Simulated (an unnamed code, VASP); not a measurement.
## Cross-check of BiAs between VASP and the unnamed code

Wanted: the spread between two codes on one cell, functional and k mesh. The cell is invented: As first built, before any earlier steps moved the atoms: it takes the AlAs structure with some of its atoms replaced by other elements, volume scaled by an estimate. It may not be a known or stable phase. The cell comes out of the VASP series on this material, whose earlier steps may have relaxed, scaled or displaced it; both programs get it as it stands.

Method: plane waves, with VASP 6.6.1 beside it; band structure at LDA, band structure at PBEsol and band structure at r2SCAN, in the unnamed code.

**1. Starting point**

Symmetry: P6_3mc, No. 186, hexagonal system. The conventional cell has a = 5.072 Å, b = 5.072 Å, c = 6.342 Å, α = 90.00°, β = 90.00°, γ = 120.00°. Nearest to Bi lie 4 As at 2.79 to 2.95 Å. As has 4 Bi at 2.79 to 2.95 Å nearest. As first built, before any earlier steps moved the atoms: sites of the AlAs structure (space group 186) filled with other elements, volume scaled by an estimate. Farther neighbours are not listed.

As a file:

```xyz
4
Lattice="5.0716 0.0000 0.0000 -2.5358 4.3921 0.0000 0.0000 0.0000 6.3422" Properties=species:S:1:pos:R:3 pbc="T T T"
Bi    0.0000    2.9281    6.1404
Bi    2.5358    1.4640    2.9692
As    0.0000    2.9281    2.5865
As    2.5358    1.4640    5.7577
```

**2. VASP: band structure, LDA**

Levels along a path test the potential and the projectors away from the mesh points.

Lines of VASP's logs that name or quote its potential files are left out.

Input file INCAR:

```
SYSTEM = BiAs
PREC = Accurate
ENCUT = 400
EDIFF = 1E-06
NELM = 100
ISMEAR = 0
SIGMA = 0.02
LREAL = .FALSE.
ALGO = Normal
GGA = CA
NBANDS = 34
LORBIT = 11
LWAVE = .FALSE.
LCHARG = .FALSE.
KPAR = 2
NCORE = 2
```

Input file POSCAR:

```
BiAs
1.0
    5.0716037739     -0.0000000910      0.0000000000
   -2.5358025406      4.3921383167      0.0000000000
    0.0000000000      0.0000000000      6.3422180812
Bi As
2 2
Direct
    0.3333333300      0.6666666700      0.9681709195
    0.6666666700      0.3333333300      0.4681709195
    0.3333333300      0.6666666700      0.4078290805
    0.6666666700      0.3333333300      0.9078290805
```

Input file KPOINTS:

```
Automatic mesh
0
Gamma
3 3 2
0 0 0
```

Input file KPOINTS_OPT:

```
Line mode
16
Line-mode
Reciprocal
  0.00000000   0.00000000   0.00000000 GAMMA
  0.50000000   0.00000000   0.00000000 M

  0.50000000   0.00000000   0.00000000 M
  0.33333333   0.33333333   0.00000000 K

  0.33333333   0.33333333   0.00000000 K
  0.00000000   0.00000000   0.00000000 GAMMA

  0.00000000   0.00000000   0.00000000 GAMMA
  0.00000000   0.00000000   0.50000000 A

  0.00000000   0.00000000   0.50000000 A
  0.50000000   0.00000000   0.50000000 L

  0.50000000   0.00000000   0.50000000 L
  0.33333333   0.33333333   0.50000000 H

  0.33333333   0.33333333   0.50000000 H
  0.00000000   0.00000000   0.50000000 A

  0.50000000   0.00000000   0.50000000 L
  0.50000000   0.00000000   0.00000000 M

  0.33333333   0.33333333   0.00000000 K
  0.33333333   0.33333333   0.50000000 H
```

Potentials, in the order of the species: Bi_d and As (PBE family, release 64).

Command:

```sh
$ mpirun -np 4 vasp_std
```

Numbers of over 12 decimals in the logs are rounded to 6 here.

The log of the run:

```text
[banner, memory and clock lines left out]
running    4 mpi-ranks, on    1 nodes
 distrk:  each k-point on    2 cores,    2 groups
 distr:  one band on    2 cores,    1 groups

 POSCAR found type information on POSCAR BiAs
 POSCAR found :  2 types and       4 ions
|                                                                             |
|               ----> ADVICE to this user running VASP <----                  |
|                                                                             |
|     You enforced a specific xc type in the INCAR file but a different       |
|     [... a line on the potential file left out ...]
|     I HOPE YOU KNOW WHAT YOU ARE DOING!                                     |
|                                                                             |

 LDA part: xc-table for (Slater(with rela. corr.)+CA(PZ))
 , standard interpolation
 POSCAR, INCAR and KPOINTS ok, starting setup
 FFT: planning ... GRIDC
 FFT: planning ... GRID_SOFT
 FFT: planning ... GRID
 WAVECAR not read
 entering main loop
       N       E                     dE             d eps       ncg     rms          rms(c)
DAV:   1     0.346042211063E+03    0.34604E+03   -0.16503E+04   408   0.969E+02
DAV:   2     0.172806202343E+02   -0.32876E+03   -0.31761E+03   434   0.291E+02
DAV:   3    -0.182325158667E+02   -0.35513E+02   -0.34914E+02   506   0.114E+02
DAV:   4    -0.195455102159E+02   -0.13130E+01   -0.13111E+01   478   0.247E+01
DAV:   5    -0.195942419370E+02   -0.48732E-01   -0.48729E-01   574   0.436E+00    0.333E+00
DAV:   6    -0.191248707989E+02    0.46937E+00   -0.16719E+00   552   0.518E+00    0.176E+00
DAV:   7    -0.191218478753E+02    0.30229E-02   -0.17921E-01   516   0.144E+00    0.921E-01
DAV:   8    -0.191134643628E+02    0.83835E-02   -0.25116E-02   558   0.588E-01    0.180E-01
DAV:   9    -0.191124790847E+02    0.98528E-03   -0.61759E-03   500   0.320E-01    0.781E-02
DAV:  10    -0.191125606516E+02   -0.81567E-04   -0.53091E-04   500   0.818E-02    0.456E-02
DAV:  11    -0.191125803956E+02   -0.19744E-04   -0.17713E-04   498   0.803E-02    0.127E-02
DAV:  12    -0.191125766176E+02    0.37780E-05   -0.21636E-05   488   0.281E-02    0.598E-03
DAV:  13    -0.191125770377E+02   -0.42014E-06   -0.24918E-06   416   0.935E-03
   1 F= -.19112577E+02 E0= -.19112577E+02  d E =-.399331E-21
 Start KPOINTS_OPT (optional k-point list driver)
k-point batch [1-6\144]
       N       E                     dE             ncg
DAV:   1    -0.292652125439E+03   -0.99212E+03      408
DAV:   2    -0.231488288764E+04   -0.20222E+04      472
DAV:   3    -0.252983681724E+04   -0.21495E+03      440
DAV:   4    -0.253746227630E+04   -0.76255E+01      436
DAV:   5    -0.253780913124E+04   -0.34685E+00      482
DAV:   6    -0.253781913764E+04   -0.10006E-01      524
DAV:   7    -0.253781944497E+04   -0.30733E-03      514
DAV:   8    -0.253781944861E+04   -0.36400E-05      514
DAV:   9    -0.253781944868E+04   -0.69151E-07      250
[...]
k-point batch [139-144\144]
       N       E                     dE             ncg
DAV:   1    -0.304325571668E+03   -0.62783E+04      416
DAV:   2    -0.228862306506E+04   -0.19843E+04      448
DAV:   3    -0.251038798092E+04   -0.22176E+03      508
DAV:   4    -0.251876165766E+04   -0.83737E+01      488
DAV:   5    -0.251916838905E+04   -0.40673E+00      614
DAV:   6    -0.251917439841E+04   -0.60094E-02      534
DAV:   7    -0.251917459567E+04   -0.19726E-03      620
DAV:   8    -0.251917459859E+04   -0.29232E-05      460
DAV:   9    -0.251917459868E+04   -0.89027E-07      358
```

OUTCAR, selected parts (step 2):

```text
ion  position               nearest neighbor table
   1  0.333  0.667  0.968-   3 2.79   4 2.95   4 2.95   4 2.95
   2  0.667  0.333  0.468-   4 2.79   3 2.95   3 2.95   3 2.95
   3  0.333  0.667  0.408-   1 2.79   2 2.95   2 2.95   2 2.95
   4  0.667  0.333  0.908-   2 2.79   1 2.95   1 2.95   1 2.95

  LATTYP: Found a hexagonal cell.
 ALAT       =     5.0716037739
 C/A-ratio  =     1.2505350110

 Subroutine GETGRP returns: Found 12 space group operations
 (whereof  6 operations were pure point group operations)

The static configuration has the point symmetry C_3v.
 The point group associated with its full space group is C_6v.

 Found      6 irreducible k-points:

   k-points           NKPTS =      6   k-points in BZ     NKDIM =      6   number of bands    NBANDS=     34

   dimension x,y,z NGX =    36 NGY =   36 NGZ =   42
   dimension x,y,z NGXF=    72 NGYF=   72 NGZF=   84

   ENCUT  =  400.0 eV  29.40 Ry    5.42 a.u.   8.27  8.27 10.34*2*pi/ulx,y,z

   NELECT =      40.0000    total number of electrons

 k-points in reciprocal lattice and weights: Automatic mesh
   0.00000000  0.00000000  0.00000000       0.056
   0.33333333  0.00000000  0.00000000       0.333
   0.33333333  0.33333333  0.00000000       0.111
   0.00000000  0.00000000  0.50000000       0.056
   0.33333333  0.00000000  0.50000000       0.333
   0.33333333  0.33333333  0.50000000       0.111

 average (electrostatic) potential at core
       1-107.1585       2-107.1585       3 -50.5037       4 -50.5037

 E-fermi :   3.6093

 k-point     1 :       0.0000    0.0000    0.0000
  band No.  band energies     occupation
    ...
     16       0.4239      2.00000
     17       0.4239      2.00000
     18       2.0313      2.00000
     19       2.1348      2.00000
     20       2.1348      2.00000
     21       4.0211      0.00000
     22       4.0211      0.00000
     23       6.1214      0.00000
     24       6.1214      0.00000
     25       6.8530      0.00000
    ...

 k-point     2 :       0.3333    0.0000    0.0000
  band No.  band energies     occupation
    ...
     16      -0.1742      2.00000
     17       0.9176      2.00000
     18       1.3924      2.00000
     19       1.5939      2.00000
     20       2.9383      2.00000
     21       4.6860      0.00000
     22       5.5635      0.00000
     23       6.4934      0.00000
     24       7.2582      0.00000
     25       7.7708      0.00000
    ...

 k-point     3 :       0.3333    0.3333    0.0000
  band No.  band energies     occupation
    ...
     16       0.0049      2.00000
     17       0.0049      2.00000
     18       0.8922      2.00000
     19       3.4777      2.00000
     20       3.4777      2.00000
     21       5.2753      0.00000
     22       5.2753      0.00000
     23       5.9662      0.00000
     24       7.5575      0.00000
     25       8.0309      0.00000
    ...

  Total       -4.4110470     -4.4110481      1.1293624      0.0000007     -0.0000000      0.0000000
  in kB      -50.0253087    -50.0253216     12.8080028      0.0000083     -0.0000000      0.0000000
  external PRESSURE =     -29.0808758 kB  Pullay stress =       0.0000000 kB

  energy-cutoff  :      400.00
  volume of cell :      141.27
      direct lattice vectors                 reciprocal lattice vectors
     5.071603774 -0.000000091  0.000000000     0.197176289  0.113839797  0.000000000
    -2.535802541  4.392138317  0.000000000     0.000000004  0.227679535  0.000000000
     0.000000000  0.000000000  6.342218081     0.000000000  0.000000000  0.157673544

 POSITION                                       TOTAL-FORCE (eV/Angst)
 -----------------------------------------------------------------------------------
     -0.00000      2.92809      6.14035        -0.000000      0.000000      0.168295
      2.53580      1.46405      2.96924         0.000000     -0.000000      0.168295
     -0.00000      2.92809      2.58654        -0.000000     -0.000000     -0.168295
      2.53580      1.46405      5.75765         0.000000     -0.000000     -0.168295
 -----------------------------------------------------------------------------------
    total drift:                               -0.000025      0.000014     -0.001442

  FREE ENERGIE OF THE ION-ELECTRON SYSTEM (eV)
  ---------------------------------------------------
  free  energy   TOTEN  =       -19.1125770377 eV

  energy  without entropy=      -19.1125770377  energy(sigma->0) =      -19.11257704

 total charge
# of ion       s       p       d       tot
------------------------------------------
    1        1.563   1.246   9.928  12.737
    2        1.563   1.246   9.928  12.737
    3        1.303   1.379   0.020   2.702
    4        1.303   1.379   0.020   2.702
--------------------------------------------------
tot          5.732   5.249  19.896  30.878

[... 3 further parts left out ...]
```

Spin-orbit coupling is off here; with elements this heavy it splits and shifts levels by tenths of an eV or more. At this level the cell is under a tension of 2.9 GPa, so at these settings it is away from equilibrium.

**3. The unnamed code: band structure, LDA**

The unnamed code runs on its default PAW (the set named soft_2) files.

The same cell, functional (in two slightly different forms), mesh and smearing now go to the unnamed code, which takes its cutoff from its data sets.

Input file input.yaml:

```yaml
crystal:
  lattice:
    - [5.0716037739, -9.1e-08, 0.0]
    - [-2.5358025406, 4.3921383167, 0.0]
    - [0.0, 0.0, 6.3422180812]
  atoms:
    - { symbol: Bi, position: [0.33333333, 0.66666667, 0.9681709195] }
    - { symbol: Bi, position: [0.66666667, 0.33333333, 0.4681709195] }
    - { symbol: As, position: [0.33333333, 0.66666667, 0.4078290805] }
    - { symbol: As, position: [0.66666667, 0.33333333, 0.9078290805] }
hamiltonian:
  xc: lda
  pseudopotentials: { kind: paw }
kpoints:
  mp_grid: { grid: [3, 3, 2] }
  band_path:
    path:
      - [0.0, 0.0, 0.0]
      - [0.13333, 0.0, 0.0]
      - [0.3, 0.0, 0.0]
      - [0.46667, 0.0, 0.0]
      - [0.46667, 0.06667, 0.0]
      - [0.41111, 0.17778, 0.0]
      - [0.38889, 0.22222, 0.0]
      - [0.35556, 0.28889, 0.0]
      - [0.28889, 0.28889, 0.0]
      - [0.17778, 0.17778, 0.0]
      - [0.08889, 0.08889, 0.0]
      - [0.06667, 0.06667, 0.0]
      - [0.0, 0.0, 0.03333]
      - [0.0, 0.0, 0.2]
      - [0.0, 0.0, 0.36667]
      - [0.0, 0.0, 0.5]
      - [0.16667, 0.0, 0.5]
      - [0.3, 0.0, 0.5]
      - [0.46667, 0.0, 0.5]
      - [0.46667, 0.06667, 0.5]
      - [0.41111, 0.17778, 0.5]
      - [0.35556, 0.28889, 0.5]
      - [0.28889, 0.28889, 0.5]
      - [0.17778, 0.17778, 0.5]
      - [0.06667, 0.06667, 0.5]
      - [0.5, 0.0, 0.46667]
      - [0.5, 0.0, 0.3]
      - [0.5, 0.0, 0.13333]
      - [0.33333, 0.33333, 0.0]
      - [0.33333, 0.33333, 0.16667]
      - [0.33333, 0.33333, 0.33333]
      - [0.33333, 0.33333, 0.5]
    npoints: 1
scf:
  occupations: { method: gaussian, width: 0.02 }
  n_extra_bands: 8
output:
  forces: true
  stress: true
  eigenvalues: true
```

Command:

```sh
$ dft run input.yaml --threads 2 --pin off --max-ram 4608MiB --backend cpu --events-out ev --progress --plain --runs-dir out
```

The log of the run:

```text
Warning: the atoms were moved onto the symmetric positions of the space group found under crystal.symmetry.tolerance 1.0e-5 (fractional; no operation is sought that the atoms, as they stand in a round, miss by more than twice it, and no atom is moved by as much as it), and the run uses the moved positions. Before a round's move an operation carried an atom to 5.07e-8 Å from where it should land, the largest such dist [...]
scf.n_extra_bands = 8 over 30 filled bands (N_el = 60.0): the run solves 38 bands
Engine: dft, aarch64-unknown-linux-gnu
Pseudopotentials: kind: paw
Pseudopotential: Bi, paw, valence charge 15, recommended cutoff 420 eV (normal), Bi.paw
Pseudopotential: As, paw, valence charge 15, recommended cutoff 420 eV (normal), As.paw
Functional definition: SPW92
  exchange = slater_x
  correlation = pw_c
Crystal: 4 atoms, lattice volume = 141.274 Å³
Basis set: ecut = 420 eV, 2763 PW (Γ)
Bands: 38, of which v1, the nominal top of the filled ones, is band 30 counted from 1 (29 counted from 0)
Symmetry: 12 space group operations
Space group: P63mc (ITA 186), of the structure as read, at distance tolerance 5.2e-5 Å
k-points: 6 of 18
Non-local potential: Bi, projectors of the file, l = 0: 2, l = 1: 2, l = 2: 2, l = 3: 2
Non-local potential: As, projectors of the file, l = 0: 2, l = 1: 2, l = 2: 3, l = 3: 1
PAW form: soft (Blöchl's): semilocal exchange-correlation on the pseudo side does not see the compensation charge
PAW frozen core: Bi, regenerated for the run's functional, and the local potential with it (the file was generated under x = pbe(κ = 0.804, μ = 0.219515), c = pbe(β = 0.066725))
PAW frozen core: As, regenerated for the run's functional, and the local potential with it (the file was generated under x = pbe(κ = 0.804, μ = 0.219515), c = pbe(β = 0.066725))
PAW one-centre angular grid: Bi, 590 points (default); XC on 64 Gauss nodes
PAW one-centre angular grid: As, 590 points (default); XC on 64 Gauss nodes
Initial density: superposition of atomic densities (neutral atoms: chi_scale 0, normalization atom), corrected by the library's trained network
Initial wavefunctions: pseudopotential atomic-orbital guess
Functional: x = slater, c = lda
SCF iter   1: F=—  HF=-33718.181574 eV  |F-HF|=—  |Δ(HF+E_count)|=         —  Δρ=3.75e-3  dr2=1.61e-2  ethr=1.77e-3  ⟨swp⟩=7.7  Hψ=999  notcnv=0
preconditioner: auto → Resta (q_TF=auto, 2.365 Å⁻¹)  ε∞=3.5  [insulator: Δε(μ)=0.548 eV  Ē_g=8.901 eV  σ=0.020 eV  W_gap=1.00  n_scr=22 (ndim 8)  ℏωp=14.0 eV  f_vac=0.138  D(μ)=0.00/eV (n_scr^D=0)  ε∞_Penn≈3.5]
SCF iter   2: F=—  HF=-33718.176829 eV  |F-HF|=—  |Δ(HF+E_count)|=   4.75e-3  Δρ=2.07e-3  dr2=3.93e-3  ethr=2.68e-5  ⟨swp⟩=2.5  Hψ=341  notcnv=0  defer=14
SCF iter   3: F=—  HF=-33718.176070 eV  |F-HF|=—  |Δ(HF+E_count)|=   7.58e-4  Δρ=4.87e-4  dr2=6.44e-4  ethr=6.55e-6  ⟨swp⟩=3.0  Hψ=350  notcnv=0  defer=14
SCF iter   4: F=—  HF=-33718.175900 eV  |F-HF|=—  |Δ(HF+E_count)|=   1.70e-4  Δρ=1.47e-4  dr2=2.72e-5  ethr=1.07e-6  ⟨swp⟩=2.2  Hψ=394  notcnv=0  defer=14
SCF iter   5: F=—  HF=-33718.175905 eV  |F-HF|=—  |Δ(HF+E_count)|=   4.86e-6  Δρ=6.12e-5  dr2=3.97e-6  ethr=4.53e-8  ⟨swp⟩=2.0  Hψ=394  notcnv=0  defer=14
SCF iter   6: F=—  HF=-33718.175898 eV  |F-HF|=—  |Δ(HF+E_count)|=   6.89e-6  Δρ=1.74e-5  dr2=4.27e-7  ethr=6.62e-9  ⟨swp⟩=2.0  Hψ=394  notcnv=0  defer=14
SCF iter   7: F=-33718.175898 eV  HF=-33718.175898 eV  |F-HF|=5.23e-8  |Δ(HF+E_count)|=   1.57e-7  Δρ=6.37e-6  dr2=3.92e-8  ethr=1.67e-10  ⟨swp⟩=9.5  Hψ=1105  notcnv=0
SCF 1 converged in 7 iterations: F = -33718.175898 eV  dr2 = 3.92e-8
  greatest PAW one-centre occupation: 0.999 electrons in one spin orbital (limit 2), on the As atom at site 3 (counted from 0), in its partial waves of l = 2
NSCF: frozen V_eff on 32 k-points
SCF converged after 7 iterations
Free energy (F): -33718.175898 eV
Harris-Foulkes:  -33718.175898 eV  (|F-HF|=5.23e-8)
Internal energy: -33718.175898 eV  (E = F + TS)
E sigma→0 (E₀):  -33718.175898 eV
Fermi energy:    7.023251 eV
--- Per-component energies (eV) ---
  E_band       = -867.032745
  E_kinetic    = 809.329158
  E_local      = -7808.216498  (includes V_loc(G=0)·N_el)
  E_nonlocal   = -203.713070
  E_hartree    = 3451.430360
  E_xc         = -457.287839
  E_vxc        = -446.067506  (∫ρ·V_xc dr)
  E_paw        = -24210.817195  (= ΣΔE_a)
  E_vpaw       = -121.213191  (= ΣTr[D̂ρ^β])
  E_aug_tail   = -0.001033  (compensation charges beyond the density's cutoff)
  E_ewald      = -5303.040473
  E_core_change = 4.140690  (= ΣΔE_core)
  E_smearing   = -0.000000  (= −TS)
  E_closure    = -0.000000  (closes the sum)
  Σ components = -33718.175898   (vs F -33718.175898, Δ=0.00e0)
--- Forces (eV/Å), atoms counted from 1 ---
  atom   1  Bi     0.00000000    -0.00000000     0.19798147
  atom   2  Bi    -0.00000000     0.00000000     0.19798147
  atom   3  As     0.00000000    -0.00000000    -0.19798146
  atom   4  As    -0.00000000     0.00000000    -0.19798146
  max |Σ_I F_I| component: 1.59e-8 eV/Å
--- Stress (GPa, compression-positive) ---
       -5.150779       0.000000       0.000000
        0.000000      -5.150779       0.000000
       -0.000000      -0.000000       1.065018
  P = ⅓ Tr σ = -3.0788 GPa (-30.788 kbar)
--- Band table (eV; the first three rows and the last of 6) ---
  k-point 0: bands = [... 26 lower, 3.7077, 5.3113, 5.4113, 5.4113, 7.3023, 7.3023, 9.3940, 9.3940, ... 4 higher]
  k-point 1: bands = [... 26 lower, 4.4091, 4.4091, 5.0276, 5.0276, 8.1778, 8.1778, 8.1778, 8.1778, ... 4 higher]
  k-point 2: bands = [... 26 lower, 4.2008, 4.6658, 4.8725, 6.2044, 7.9551, 8.8415, 9.7553, 10.5250, ... 4 higher]
  k-point 5: bands = [... 26 lower, 5.3892, 5.3892, 6.5869, 6.5869, 7.8059, 7.8059, 8.2820, 8.2820, ... 4 higher]
```

Wall time 4.9 s (2 threads of Arm Neoverse V2, shared host); peak memory 0.38 GiB.

In the SCF lines HF is the Harris–Foulkes energy and dr2 the Hartree energy of the density residual, in eV; the loop may stop once dr2 is under the threshold and the program's other checks hold. Hψ counts applications of the Hamiltonian.

[end of part 1 of 3]

[Lines on the potential files, build, host, timing and source positions are cut from VASP's logs without a mark.]

[Logs are printed without paths, hosts, clocks, repeated set-up lines and the standing remarks that a program may print on its own settings, such as how far it seeks lower states.]

[Hosts, paths, dates, database ids (printed as entryN), source tags and the programs' standing remarks are cut or masked in the printed files.]
